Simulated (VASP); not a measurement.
# MnAs: cell size against the level of theory, part 2 of 4

Which functional gives the lattice of MnAs as experiment finds it, and is a dearer one worth its cost? LASPH is on for some levels and off for others; the table marks which. The start is a cell from a database of measured crystal structures.

VASP 6.6.1, plane waves and PAW; the level of theory is named at each step.

Still holding for the runs below: The magnetic state follows from one typed start and may not be the lowest. The k-mesh is coarse for a metal.

So far. Step 2 (Relaxation with LDA): It ends with forces that vanish by symmetry and a pressure of -0.08 GPa. The volume lies -18.1 % from that of the database's start, which holds the thermal and zero-point expansion of its experiment. That is far more than a functional's usual error. The conventional cell has a = 3.503 and c = 5.231 Å. The largest moment is 1.82 μB.

The database entry behind the starting cell differs from later determinations by our own check (0.1 to 0.3 % short, probably kX units), so it need not match the best structure at ambient conditions.

### 3. Relaxation with PBEsol

This step: PBEsol, spin-polarised from a ferromagnetic start; plane waves and PAW (Mn_pv, As) (VASP 6.6.1).

PBEsol restores the gradient expansion of exchange and is tuned for the cells of solids.

The input, INCAR:

```
SYSTEM = MnAs
PREC = Accurate
ENCUT = 520
EDIFF = 1E-06
NELM = 100
ISMEAR = -1
SIGMA = 0.05
LREAL = .FALSE.
ALGO = Normal
GGA = PS
NBANDS = 26
ISPIN = 2
MAGMOM = 4 4 0 0
LMAXMIX = 4
LORBIT = 11
LWAVE = .FALSE.
LCHARG = .FALSE.
KPAR = 4
IBRION = 2
NSW = 60
ISIF = 3
EDIFFG = -0.01
```

The input, POSCAR:

```
MnAs
1.0
    3.7100000000      0.0000000000      0.0000000000
   -1.8550000000      3.2129542480      0.0000000000
    0.0000000000      0.0000000000      5.6910000000
Mn As
2 2
Direct
    0.0000000000      0.0000000000      0.0000000000
    0.0000000000      0.0000000000      0.5000000000
    0.3333333333      0.6666666667      0.2500000000
    0.6666666667      0.3333333333      0.7500000000
```

The input, KPOINTS:

```
Automatic mesh
0
Gamma
6 6 4
0 0 0
```

PAW data sets: Mn_pv and As (PBE family, release 64).

Launch:

```bash
$ mpirun -np 4 vasp_std
```

What it wrote:

```text
[banner, memory and clock lines left out]
running    4 mpi-ranks, on    1 nodes
 distrk:  each k-point on    1 cores,    4 groups
 distr:  one band on    1 cores,    1 groups

 POSCAR found type information on POSCAR MnAs
 POSCAR found :  2 types and       4 ions
 [... a notice as in an earlier step ...]

 LDA part: xc-table for (Slater+PW92), standard interpolation
 POSCAR, INCAR and KPOINTS ok, starting setup
 FFT: planning ... GRIDC
 FFT: planning ... GRID_SOFT
 FFT: planning ... GRID
 WAVECAR not read
 entering main loop
       N       E                     dE             d eps       ncg     rms          rms(c)
DAV:   1     0.334432425464E+03    0.33443E+03   -0.20105E+04  2288   0.150E+03
DAV:   2    -0.130445271235E+02   -0.34748E+03   -0.33342E+03  2198   0.411E+02
DAV:   3    -0.327351428788E+02   -0.19691E+02   -0.19081E+02  2562   0.104E+02
DAV:   4    -0.331909845682E+02   -0.45584E+00   -0.45352E+00  2434   0.149E+01
DAV:   5    -0.331969187429E+02   -0.59342E-02   -0.59277E-02  2472   0.200E+00    0.189E+01
DAV:   6    -0.339786087661E+02   -0.78169E+00   -0.39394E+01  2304   0.634E+01    0.221E+01
DAV:   7    -0.301713561812E+02    0.38073E+01   -0.17056E+01  2266   0.456E+01    0.596E+00
DAV:   8    -0.302718644342E+02   -0.10051E+00   -0.11718E+00  2300   0.637E+00    0.300E+00
DAV:   9    -0.302640396636E+02    0.78248E-02   -0.17988E-01  2344   0.354E+00    0.146E+00
DAV:  10    -0.302636902367E+02    0.34943E-03   -0.21865E-02  2330   0.101E+00    0.802E-01
DAV:  11    -0.302655596829E+02   -0.18694E-02   -0.74964E-03  2316   0.770E-01    0.239E-01
DAV:  12    -0.302658120101E+02   -0.25233E-03   -0.11702E-03  2500   0.266E-01    0.569E-02
DAV:  13    -0.302658072040E+02    0.48062E-05   -0.79132E-05  2308   0.567E-02    0.279E-02
DAV:  14    -0.302658094435E+02   -0.22395E-05   -0.21394E-05  2344   0.354E-02    0.669E-03
DAV:  15    -0.302658091616E+02    0.28185E-06   -0.14860E-06  1520   0.958E-03
   1 F= -.30265809E+02 E0= -.30255799E+02  d E =-.302658E+02  mag=     6.2040
 curvature:   0.00 expect dE= 0.000E+00 dE for cont linesearch  0.000E+00
 trial: gam= 0.00000 g(F)=  0.516E-48 g(S)=  0.485E+00 ort = 0.000E+00 (trialstep = 0.100E+01)
 search vector abs. value=  0.485E+00
 bond charge predicted
       N       E                     dE             d eps       ncg     rms          rms(c)
DAV:   1    -0.432824599032E+02   -0.13017E+02   -0.16201E+02  2294   0.143E+02    0.353E+01
DAV:   2    -0.401405399392E+02    0.31419E+01   -0.11359E+02  2252   0.114E+02    0.304E+01
DAV:   3    -0.311798056030E+02    0.89607E+01   -0.63371E+01  2252   0.781E+01    0.115E+01
DAV:   4    -0.306386674903E+02    0.54114E+00   -0.45015E+00  2256   0.146E+01    0.609E+00
DAV:   5    -0.304923349883E+02    0.14633E+00   -0.45897E-01  2358   0.596E+00    0.310E+00
DAV:   6    -0.305079531977E+02   -0.15618E-01   -0.80854E-02  2418   0.236E+00    0.124E+00
DAV:   7    -0.305177888021E+02   -0.98356E-02   -0.81930E-03  2508   0.723E-01    0.107E+00
DAV:   8    -0.305220644254E+02   -0.42756E-02   -0.12647E-02  2444   0.889E-01    0.426E-01
DAV:   9    -0.305225702393E+02   -0.50581E-03   -0.18935E-03  2274   0.343E-01    0.281E-01
DAV:  10    -0.305231033391E+02   -0.53310E-03   -0.35846E-04  2424   0.181E-01    0.940E-02
DAV:  11    -0.305231121526E+02   -0.88135E-05   -0.28878E-04  2280   0.139E-01    0.438E-02
DAV:  12    -0.305231189165E+02   -0.67639E-05   -0.32144E-05  2334   0.501E-02    0.209E-02
DAV:  13    -0.305231183825E+02    0.53396E-06   -0.33871E-06  2172   0.119E-02
   2 F= -.30523118E+02 E0= -.30512141E+02  d E =-.257309E+00  mag=     5.0660
[...]
3 F= -.30523398E+02 E0= -.30512738E+02  d E =-.257589E+00  mag=     5.0923
[...]
4 F= -.30524557E+02 E0= -.30513894E+02  d E =-.115877E-02  mag=     5.0915
[...]
5 F= -.30525299E+02 E0= -.30514651E+02  d E =-.190065E-02  mag=     5.0878
[...]
6 F= -.30525367E+02 E0= -.30514734E+02  d E =-.196906E-02  mag=     5.0858
[...]
7 F= -.30525366E+02 E0= -.30514594E+02  d E =0.159035E-05  mag=     5.0717
 trial-energy change:    0.000002  1 .order    0.000007   -0.000089    0.000103
 step:   0.6875(harm=  0.6280)  dis= 0.00000  next Energy=   -30.525391 (dE=-0.232E-04)
 bond charge predicted
       N       E                     dE             d eps       ncg     rms          rms(c)
DAV:   1    -0.305261713775E+02   -0.80523E-03   -0.95227E-03  2266   0.117E+00    0.272E-01
DAV:   2    -0.305262710963E+02   -0.99719E-04   -0.84465E-03  2290   0.107E+00    0.310E-01
DAV:   3    -0.305254048184E+02    0.86628E-03   -0.21751E-03  2288   0.558E-01    0.407E-02
DAV:   4    -0.305253951962E+02    0.96222E-05   -0.10280E-04  2244   0.497E-02    0.281E-02
DAV:   5    -0.305253878168E+02    0.73794E-05   -0.29639E-05  2398   0.508E-02    0.741E-03
DAV:   6    -0.305253876365E+02    0.18033E-06   -0.89858E-07  1164   0.770E-03
   8 F= -.30525388E+02 E0= -.30514689E+02  d E =-.201661E-04  mag=     5.0784
 curvature:  -0.33 expect dE=-0.103E-08 dE for cont linesearch -0.926E-09
 trial: gam= 0.00000 g(F)=  0.423E-47 g(S)=  0.310E-08 ort =-0.440E-06 (trialstep = 0.122E+01)
 search vector abs. value=  0.320E-08
 reached required accuracy - stopping structural energy minimisation
```

The job ended after 52 s (4 MPI ranks of Intel Xeon 6975P-C (Granite Rapids), shared host; peak memory 0.98 GiB; 3.4 min of CPU time).

OUTCAR, selected parts (step 3):

```text
 Found     21 irreducible k-points:

   NELECT =      36.0000    total number of electrons

 E-fermi :   8.0110

 spin component 1
 k-point     1 :       0.0000    0.0000    0.0000
  band No.  band energies     occupation
    ...
     14       5.1832      1.00000
     15       5.5349      1.00000
     16       5.5349      1.00000
     17       6.6822      1.00000
     18       6.6822      1.00000
     19       8.4204      0.00028
     20       8.7584      0.00000
     21       8.7584      0.00000
     22      10.1156      0.00000
     23      11.6588      0.00000
    ...

 k-point     2 :       0.1667    0.0000    0.0000
  band No.  band energies     occupation
    ...
     15       5.1459      1.00000
     16       5.6864      1.00000
     17       6.5620      1.00000
     18       6.6702      1.00000
     19       7.3898      1.00000
     20       8.2293      0.01254
     21       8.3029      0.00291
     22       9.9859      0.00000
     23      10.5416      0.00000
     24      11.6003      0.00000
    ...

 k-point     3 :       0.3333   -0.0000    0.0000
  band No.  band energies     occupation
    ...
     17       6.4117      1.00000
     18       6.4766      1.00000
     19       6.6483      1.00000
     20       7.0078      1.00000
     21       7.7182      0.99715
     22       8.6422      0.00000
     23      10.3504      0.00000
     24      11.9031      0.00000
     25      13.1820      0.00000
     26      14.4060      0.00000

 k-point     4 :       0.5000    0.0000    0.0000
  band No.  band energies     occupation
    ...
     17       6.2054      1.00000
     18       6.2109      1.00000
     19       6.3435      1.00000
     20       6.6404      1.00000
     21       6.8664      1.00000
     22       8.2525      0.00792
     23       9.9183      0.00000
     24      12.0868      0.00000
     25      13.3397      0.00000
     26      13.3766      0.00000

  Total        0.0002915      0.0002915      0.0002957      0.0000000      0.0000000      0.0000000
  in kB        0.0078407      0.0078407      0.0079550      0.0000000      0.0000000      0.0000000
  external PRESSURE =       0.0078788 kB  Pullay stress =       0.0000000 kB

  energy-cutoff  :      520.00
  volume of cell :       59.56
      direct lattice vectors                 reciprocal lattice vectors
     3.584515178 -0.000000000  0.000000000     0.278977756  0.161067882  0.000000000
    -1.792257589  3.104281204 -0.000000000     0.000000000  0.322135765  0.000000000
     0.000000000 -0.000000000  5.352657863    -0.000000000  0.000000000  0.186823075

 POSITION                                       TOTAL-FORCE (eV/Angst)
 -----------------------------------------------------------------------------------
      0.00000     -0.00000      5.35266         0.000000     -0.000000      0.000000
      0.00000     -0.00000      2.67633         0.000000     -0.000000      0.000000
     -0.00000      2.06952      1.33816         0.000000      0.000000     -0.000000
      1.79226      1.03476      4.01449        -0.000000      0.000000      0.000000
 -----------------------------------------------------------------------------------
    total drift:                               -0.000000      0.000000      0.000000

  FREE ENERGIE OF THE ION-ELECTRON SYSTEM (eV)
  ---------------------------------------------------
  free  energy   TOTEN  =       -30.5253876365 eV

  energy  without entropy=      -30.5039897379  energy(sigma->0) =      -30.51468869

 total charge
# of ion       s       p       d       tot
------------------------------------------
    1        0.312   6.304   5.183  11.799
    2        0.312   6.304   5.183  11.799
    3        1.212   1.559   0.076   2.848
    4        1.212   1.559   0.076   2.848
--------------------------------------------------
tot          3.047  15.727  10.518  29.292

 magnetization (x)
# of ion       s       p       d       tot
------------------------------------------
    1        0.027   0.025   2.526   2.578
    2        0.027   0.025   2.526   2.578
    3       -0.002  -0.097   0.007  -0.092
    4       -0.002  -0.097   0.007  -0.092
--------------------------------------------------
tot          0.050  -0.144   5.066   4.972

[... 9 parts as in an earlier step ...]

[... 9 further parts left out ...]
```

LASPH is off, so gradient terms of the non-spherical density inside the spheres are left out; for open d or f shells this can shift gaps and moments. The PAW data sets were made with PBE, which is usual practice but a small mismatch for other functionals.

The steps of the relaxation:

```
step  energy less that of the first step (eV)  largest force (eV/Å)  pressure (GPa)  volume (Å³)
   1                                   0.0000                0.0000           -8.58        67.84
   2                                  -0.2573                0.0000            0.43        59.31
   3                                  -0.2576                0.0000            0.06        59.53
   4                                  -0.2587                0.0000            0.01        59.57
   5                                  -0.2595                0.0000           -0.06        59.61
   6                                  -0.2596                0.0000           -0.11        59.62
   7                                  -0.2596                0.0000            0.13        59.50
   8                                  -0.2596                0.0000            0.00        59.56
```

```
conventional cell, symmetrised  before  after   change
                         a (Å)   3.710  3.585   -3.4 %
                         b (Å)   3.710  3.585   -3.4 %
                         c (Å)   5.691  5.353   -5.9 %
              volume (Å³/atom)   16.96  14.89  -12.2 %
```

The relaxed structure:

```xyz
4
Lattice="3.5845 0.0000 0.0000 -1.7923 3.1043 0.0000 0.0000 0.0000 5.3527" Properties=species:S:1:pos:R:3 pbc="T T T"
Mn    0.0000    0.0000    0.0000
Mn    0.0000    0.0000    2.6763
As    0.0000    2.0695    1.3382
As    1.7923    1.0348    4.0145
```

Numbers from this step:

* free energy (TOTEN): -30.53 eV
* energy at zero smearing: -30.51 eV
* Fermi energy: 8.011 eV
* pressure: 7.88e-4 GPa
* moment of the cell, from the last line of the log: 5.078 μB
* SCF cycles over all ionic steps: 70

Spin moment in the PAW sphere by atom:

```
atom  spin moment in the PAW sphere (μB)
 Mn1                                2.58
 Mn2                                2.58
 As3                               -0.09
 As4                               -0.09
```

It ends at 14.89 Å³/atom, -12.2 % from the start, with 0.00 GPa left. The conventional cell has a = 3.585 and c = 5.353 Å. The largest moment is 2.58 μB. That is far more than a functional's usual error.

### 4. Relaxation with PBE

This step: PBE, spin-polarised from a ferromagnetic start; plane waves and PAW (Mn_pv, As) (VASP 6.6.1).

PBE, the usual starting point, adds the gradient of the density.

Changes to INCAR since step 3:

```diff
@@ -9,3 +9,3 @@
 ALGO = Normal
-GGA = PS
+GGA = PE
 NBANDS = 26
```

POSCAR is that of step 3.

KPOINTS is that of step 3.

Launch:

```bash
$ mpirun -np 4 vasp_std
```

What it wrote:

```text
[banner, memory and clock lines left out]
running    4 mpi-ranks, on    1 nodes
[...]
LDA part: xc-table for (Slater+PW92), standard interpolation
 POSCAR, INCAR and KPOINTS ok, starting setup
[...]
entering main loop
       N       E                     dE             d eps       ncg     rms          rms(c)
DAV:   1     0.336041388977E+03    0.33604E+03   -0.20158E+04  2288   0.150E+03
DAV:   2    -0.107216797604E+02   -0.34676E+03   -0.33266E+03  2198   0.411E+02
DAV:   3    -0.303266590737E+02   -0.19605E+02   -0.19001E+02  2562   0.104E+02
DAV:   4    -0.307797054433E+02   -0.45305E+00   -0.45066E+00  2438   0.148E+01
[...]
DAV:  13    -0.282332091897E+02   -0.71660E-06   -0.64607E-05  2260   0.517E-02    0.268E-02
DAV:  14    -0.282332124558E+02   -0.32661E-05   -0.19883E-05  2346   0.323E-02    0.716E-03
DAV:  15    -0.282332124349E+02    0.20843E-07   -0.15504E-06  1556   0.962E-03
   1 F= -.28233212E+02 E0= -.28223344E+02  d E =-.282332E+02  mag=     6.2525
[... from here on, the cycles between the ionic steps are left out ...]
   2 F= -.28276224E+02 E0= -.28264286E+02  d E =-.430115E-01  mag=     5.8785
   3 F= -.28276270E+02 E0= -.28264333E+02  d E =-.430577E-01  mag=     5.8669
   4 F= -.28276525E+02 E0= -.28264534E+02  d E =-.254370E-03  mag=     5.8738
   5 F= -.28276678E+02 E0= -.28264612E+02  d E =-.407896E-03  mag=     5.8879
[...]
reached required accuracy - stopping structural energy minimisation
```

Wall time 34 s (4 MPI ranks); peak memory 0.98 GiB.

OUTCAR, selected parts (step 4):

```text
  Total       -0.0080352     -0.0080352      0.0079769      0.0000000      0.0000000      0.0000000
  in kB       -0.1999744     -0.1999744      0.1985235      0.0000000      0.0000000      0.0000000
  external PRESSURE =      -0.0671417 kB  Pullay stress =       0.0000000 kB

 POSITION                                       TOTAL-FORCE (eV/Angst)
 -----------------------------------------------------------------------------------
     -1.83434      3.17717      0.00000        -0.000000      0.000000      0.000000
      0.00000      0.00000      2.76155        -0.000000     -0.000000      0.000000
     -0.00000      2.11811      1.38078         0.000000     -0.000000      0.000000
      1.83434      1.05906      4.14233        -0.000000     -0.000000     -0.000000
 -----------------------------------------------------------------------------------
    total drift:                               -0.000000      0.000000      0.000000

  FREE ENERGIE OF THE ION-ELECTRON SYSTEM (eV)
  ---------------------------------------------------
  free  energy   TOTEN  =       -28.2766780364 eV

  energy  without entropy=      -28.2525457873  energy(sigma->0) =      -28.26461191

 magnetization (x)
# of ion       s       p       d       tot
------------------------------------------
    1        0.033   0.026   2.943   3.002
    2        0.033   0.026   2.943   3.002
    3        0.003  -0.127   0.008  -0.116
    4        0.003  -0.127   0.008  -0.116
--------------------------------------------------
tot          0.073  -0.202   5.901   5.772

[... 2 parts as in an earlier step ...]

[... 2 further parts left out ...]
[key lines of the parts left out:]
E-fermi :   7.3408
```

The steps of the relaxation:

| step | energy less that of the first step (eV) | largest force (eV/Å) | pressure (GPa) | volume (Å³) |
| --- | --- | --- | --- | --- |
| 1 | 0.0000 | 0.0000 | -3.41 | 67.84 |
| 2 | -0.0430 | 0.0000 | -0.06 | 64.35 |
| 3 | -0.0431 | 0.0000 | 0.09 | 64.23 |
| 4 | -0.0433 | 0.0000 | 0.03 | 64.28 |
| 5 | -0.0435 | 0.0000 | -0.01 | 64.38 |

| conventional cell, symmetrised | before | after | change |
| --- | --- | --- | --- |
| a (Å) | 3.710 | 3.669 | -1.1 % |
| b (Å) | 3.710 | 3.669 | -1.1 % |
| c (Å) | 5.691 | 5.523 | -3.0 % |
| volume (Å³/atom) | 16.96 | 16.09 | -5.1 % |

Final coordinates:

```cif
data_structure
_symmetry_space_group_name_H-M 'P 1'
_symmetry_Int_Tables_number 1
_cell_length_a 3.6687
_cell_length_b 3.6687
_cell_length_c 5.5231
_cell_angle_alpha 90.000
_cell_angle_beta 90.000
_cell_angle_gamma 120.000
_cell_volume 64.38
loop_
_atom_site_label
_atom_site_type_symbol
_atom_site_fract_x
_atom_site_fract_y
_atom_site_fract_z
_atom_site_occupancy
Mn1 Mn 0.00000 0.00000 0.00000 1
Mn2 Mn 0.00000 0.00000 0.50000 1
As3 As 0.33333 0.66667 0.25000 1
As4 As 0.66667 0.33333 0.75000 1
```

Spin moment in the PAW sphere by atom:

```
atom  spin moment in the PAW sphere (μB)
 Mn1                                3.00
 Mn2                                3.00
 As3                               -0.12
 As4                               -0.12
```

It ends at 16.09 Å³/atom, -5.1 % from the start, with -0.01 GPa left. The conventional cell has a = 3.669 and c = 5.523 Å. Against its usual tendency, PBE gives a cell smaller than the listed one. The largest moment is 3.00 μB.

[end of part 2 of 4]

[Lines on the potential files, build, host, timing and source positions are cut from VASP's logs without a mark.]

[Logs are printed without paths, hosts, clocks, repeated set-up lines and the standing remarks that a program may print on its own settings, such as how far it seeks lower states.]

[Hosts, paths, dates, database ids (printed as entryN), source tags and the programs' standing remarks are cut or masked in the printed files.]

[A measured line is paired with the nearest computed mode of its activity, which favours agreement.]

[In band tables of VASP the shares of atoms and orbitals are scaled to a sum of 1 inside the atoms' spheres.]
